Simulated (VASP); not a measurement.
# LiPb (R-3m) in VASP: notebook

Runs on LiPb. Level: r2SCAN. Tasks: single point.

All numbers are computed with VASP 6.6.1; they aren't measurements. Logs are shortened: lines on timing, memory, paths and dates and some standing lists are left out, and cuts for length are marked.

## 1. The cell of the first run

The structure is trigonal, space group R-3m (No. 166). The conventional cell has a = 4.987 Å, b = 4.987 Å, c = 5.879 Å, α = 90.00°, β = 90.00°, γ = 120.00°. Li (site symmetry -3m) has 8 Pb at 2.94 to 3.04 Å and 6 Li at 3.48 Å within 3.9 Å. Pb (site symmetry -3m) has 8 Li at 2.94 to 3.04 Å and 6 Pb at 3.48 Å within 3.9 Å.

## 2. Single point, r2SCAN (strain +0.000 along x and y, -0.050 along z)

POSCAR

```
LiPb
1.0
    2.4935002839      1.4396230601      1.9595365000
   -2.4935002839      1.4396230601      1.9595365000
    0.0000000000     -2.8792461203      1.9595365000
Li Pb
1 1
Direct
    0.5000000000      0.5000000000      0.5000000000
    0.0000000000      0.0000000000      0.0000000000
```

INCAR.step1

```
PREC = Accurate
ENCUT = 520
ISMEAR = 0
SIGMA = 0.15
LREAL = F
LASPH = T
NELM = 80
NBANDS = 16
GGA = PE
ALGO = Normal
EDIFF = 1E-4
LWAVE = T
LCHARG = F
```

INCAR.step2

```
PREC = Accurate
ENCUT = 520
EDIFF = 1E-6
ISMEAR = 0
SIGMA = 0.15
LREAL = F
LASPH = T
NELM = 80
ALGO = Normal
ISIF = 2
LWAVE = F
LCHARG = F
METAGGA = R2SCAN
LMIXTAU = T
NBANDS = 16
ISTART = 1
```

KPOINTS

```
Automatic mesh
0
Gamma
  12 12 12
```

Potentials or basis: VASP PAW PBE potentials, release 64 (Li_sv, Pb_d).

Started as:

```bash
cat potpaw_PBE.64/Li_sv/POTCAR potpaw_PBE.64/Pb_d/POTCAR > POTCAR
cp INCAR.step1 INCAR
mpirun -np 1 vasp_std > vasp.out
cp INCAR.step2 INCAR
mpirun -np 1 vasp_std > vasp.out
```

OUTCAR:

```text
PREC = Accurate
   ENCUT = 520
   EDIFF = 1E-6
   ISMEAR = 0
   LREAL = F
   LASPH = T
   NELM = 80
   ISIF = 2
   METAGGA = R2SCAN
   ISTART = 1

 ion  position               nearest neighbor table
   1  0.500  0.500  0.500-   2 2.94   2 2.94   2 3.04   2 3.04   2 3.04   2 3.04   2 3.04   2 3.04

   2  0.000  0.000  0.000-   1 2.94   1 2.94   1 3.04   1 3.04   1 3.04   1 3.04   1 3.04   1 3.04

  LATTYP: Found a trigonal (rhomboedric) cell.
 ALAT       =     3.4827922011
 COS(alpha) =    -0.0251648643

  Lattice vectors:

 A1 = (   2.4935002839,   1.4396230601,   1.9595365000)
 A2 = (  -2.4935002839,   1.4396230601,   1.9595365000)
 A3 = (   0.0000000000,  -2.8792461203,   1.9595365000)

Analysis of symmetry for initial positions (statically):
=====================================================================
 Subroutine PRICEL returns:
 Original cell was already a primitive cell.

 Routine SETGRP: Setting up the symmetry group for a
 trigonal (rhombohedral) supercell.

 Subroutine GETGRP returns: Found 12 space group operations
 (whereof 12 operations were pure point group operations)
 out of a pool of 12 trial point group operations.

The static configuration has the point symmetry D_3d.

Analysis of symmetry for dynamics (positions and initial velocities):
=====================================================================
 Subroutine PRICEL returns:
 Original cell was already a primitive cell.

 Routine SETGRP: Setting up the symmetry group for a
 trigonal (rhombohedral) supercell.

 Subroutine GETGRP returns: Found 12 space group operations
 (whereof 12 operations were pure point group operations)
 out of a pool of 12 trial point group operations.

The dynamic configuration has the point symmetry D_3d.

 Subroutine INISYM returns: Found 12 space group operations
 (whereof 12 operations are pure point group operations),
 and found     1 'primitive' translations

----------------------------------------------------------------------------------------

                                     Primitive cell

  volume of cell :      42.2049

  direct lattice vectors                    reciprocal lattice vectors
     2.493500284  1.439623060  1.959536500     0.200521333  0.115771045  0.170108254
    -2.493500284  1.439623060  1.959536500    -0.200521333  0.115771045  0.170108254
[... 78 lines left out ...]
   ICHARG =      0    charge: 1-file 2-atom 10-const
   ISPIN  =      1    spin polarized calculation?
   LNONCOLLINEAR =      F non collinear calculations
   LSORBIT =      F    spin-orbit coupling
   LASPH  =      T    aspherical Exc in radial PAW
   ENCUT  =  520.0 eV  38.22 Ry    6.18 a.u.   6.48  6.48  6.48*2*pi/ulx,y,z
   NELM   =     80;   NELMIN=  2; NELMDL=  0     # of ELM steps
   EDIFF  = 0.1E-05   stopping-criterion for ELM
   LREAL  =      F    real-space projection
   EDIFFG = 0.1E-04   stopping-criterion for IOM
   NSW    =      0    number of steps for IOM
   IBRION =     -1    ionic relax: 0-MD 1-quasi-New 2-CG
   NFREE  =      0    steps in history (QN), initial steepest desc. (CG)
   ISIF   =      2    stress and relaxation
   ISYM   =      2    0-nonsym 1-usesym 2-fastsym
   POTIM  = 0.5000    time-step for ionic-motion
   TEBEG  =    0.0;   TEEND  =   0.0 temperature during run
   PSTRESS=    0.0 pullay stress
   NELECT =      17.0000    total number of electrons
   NUPDOWN=      -1.0000    fix difference up-down
   EMIN   =  10.00;   EMAX   =-10.00  energy-range for DOS
   EFERMI =   0.00;   METHOD = LEGACY
   ISMEAR =     0;   SIGMA  =   0.15  broadening in eV -4-tet -1-fermi 0-gaus
   EFERMI_NEDOS =   21; number of points for ismear=-14 and -15
   IALGO  =     38    algorithm
   IMIX   =      4    mixing-type and parameters
     AMIX     =   0.40;   BMIX     =  1.00
     AMIX_MAG =   1.60;   BMIX_MAG =  1.00
  volume/ion in A,a.u.               =      21.10       142.41
  Fermi-wavevector in a.u.,A,eV,Ry     =   1.209029  2.284734 19.888345  1.461752
  Thomas-Fermi vector in A             =   2.344619
   LORBIT       =      0    0 simple, 1 ext, 2 COOP (PROOUT), +10 PAW based schemes
   METAGGA = R2SCAN    functional components
   LHFCALC =     F    Hartree Fock is set to
   AEXX    =    0.0000 exact exchange contribution
   IVDW    =     0    specifies the selected vdW correction
   LEPSILON=     F    determine dielectric tensor
   LRPA    =     F    only Hartree local field effects (RPA)
 non-spin polarized calculation
 Gauss-broadening in eV      SIGMA  =   0.15
  energy-cutoff  :      520.00
  volume of cell :       42.20
 maximum number of plane-waves:      1159
 NGX is ok and might be reduce to    28
   NGX = 13   NGY = 13   NGZ = 13

 number of electron      17.0000004 magnetization

 Free energy of the ion-electron system (eV)
  ---------------------------------------------------
  ext. energy  EPLUGINS =         0.00000000
  ---------------------------------------------------
  free energy    TOTEN  =       -59.30197368 eV

  energy without entropy =      -59.29237799  energy(sigma->0) =      -59.29717584

 E-fermi :   6.0262     XC(G=0): -10.4151

 val. band max:        6.0186037441   @ k =   0.5000   0.2500   0.0000
 cond. band min:       6.0316822007   @ k =  -0.2500   0.3333   0.1667
 fundamental gap:      0.0130784566
 Fermi energy:         6.0261952646

 k-point     1 :       0.0000    0.0000    0.0000
  band No.  band energies     occupation
      1     -42.5431      2.00000
      2     -11.5903      2.00000
      3     -11.5903      2.00000
      4     -11.2855      2.00000
      5     -11.2768      2.00000
      6     -11.2768      2.00000
[... 433 lines left out ...]
      3     -11.4062      2.00000
      4     -11.3687      2.00000
      5     -11.3074      2.00000
      6     -11.2949      2.00000
[... 8 lines left out ...]
     15      17.5935      0.00000
     16      19.7007      0.00000

 [... further k-points ...]
[... 5 lines left out ...]
  --------------------------------------------------------------------------------------
  -------------------------------------------------------------------------------------
  Total        0.3722354      0.3722354      0.8232111      0.0000000     -0.0000000      0.0000000
  in kB       14.1307582     14.1307582     31.2506439      0.0000000     -0.0000000      0.0000000
  external PRESSURE =      19.8373868 kB  Pullay stress =       0.0000000 kB

 VOLUME and BASIS-vectors are now :
 -----------------------------------------------------------------------------
  energy-cutoff  :      520.00
  volume of cell :       42.20
      direct lattice vectors                 reciprocal lattice vectors
     2.493500284  1.439623060  1.959536500     0.200521333  0.115771045  0.170108254
    -2.493500284  1.439623060  1.959536500    -0.200521333  0.115771045  0.170108254
     0.000000000 -2.879246120  1.959536500     0.000000000 -0.231542091  0.170108254

 POSITION                                       TOTAL-FORCE (eV/Angst)
 -----------------------------------------------------------------------------------
      0.00000     -0.00000      2.93930         0.000000     -0.000000     -0.000000
      0.00000      0.00000      0.00000        -0.000000      0.000000      0.000000
 -----------------------------------------------------------------------------------
    total drift:                               -0.000000     -0.000000      0.000000

  FREE ENERGIE OF THE ION-ELECTRON SYSTEM (eV)
  ---------------------------------------------------
  free  energy   TOTEN  =       -59.3019736832 eV

  energy  without entropy=      -59.2923779945  energy(sigma->0) =      -59.29717584
```

OSZICAR.step1:

```text
N       E                     dE             d eps       ncg     rms          rms(c)
DAV:   1     0.132184168745E+03    0.13218E+03   -0.77257E+03  6072   0.116E+03
DAV:   2     0.304813272576E+01   -0.12914E+03   -0.12405E+03  6592   0.310E+02
DAV:   3    -0.582284787628E+01   -0.88710E+01   -0.87624E+01 11432   0.728E+01
DAV:   4    -0.603462994841E+01   -0.21178E+00   -0.21118E+00  7224   0.885E+00
DAV:   5    -0.604182105157E+01   -0.71911E-02   -0.71847E-02  9896   0.172E+00    0.119E+00
DAV:   6    -0.599379135136E+01    0.48030E-01   -0.59114E-02  7976   0.381E+00    0.554E-01
DAV:   7    -0.598260372551E+01    0.11188E-01   -0.21469E-02  8568   0.201E+00    0.156E-01
DAV:   8    -0.598167986582E+01    0.92386E-03   -0.15138E-03  8680   0.499E-01    0.160E-02
DAV:   9    -0.598168465701E+01   -0.47912E-05   -0.10533E-04  6584   0.107E-01
   1 F= -.59816847E+01 E0= -.59766587E+01  d E =-.100520E-01
```

Run time: 6 min. Hardware: 1 thread of Intel Xeon Platinum 8488C (Sapphire Rapids), shared host; peak memory 0.26 GiB.

What came out:

| Item | Value |
| --- | --- |
| Free energy | -59.3020 eV |
| Band gap on the k mesh | zero (an odd number of electrons rules out a gap without spin polarisation) |

Caveat: the cell differs from its parent crystal (strain +0.000 along x and y, -0.050 along z); the cutoff is under 1.25 times the usual one of these potentials, so pressure, stress and relaxed cells hold a basis-set (Pulay) error; the PAW data sets were made with another functional, which shifts forces and pressure a little; spin-orbit coupling is left out, which moves the levels of the heavy elements.

[end of part 1 of 2]

The gap in the log of VASP goes by the Fermi energy; the results here count the filled bands.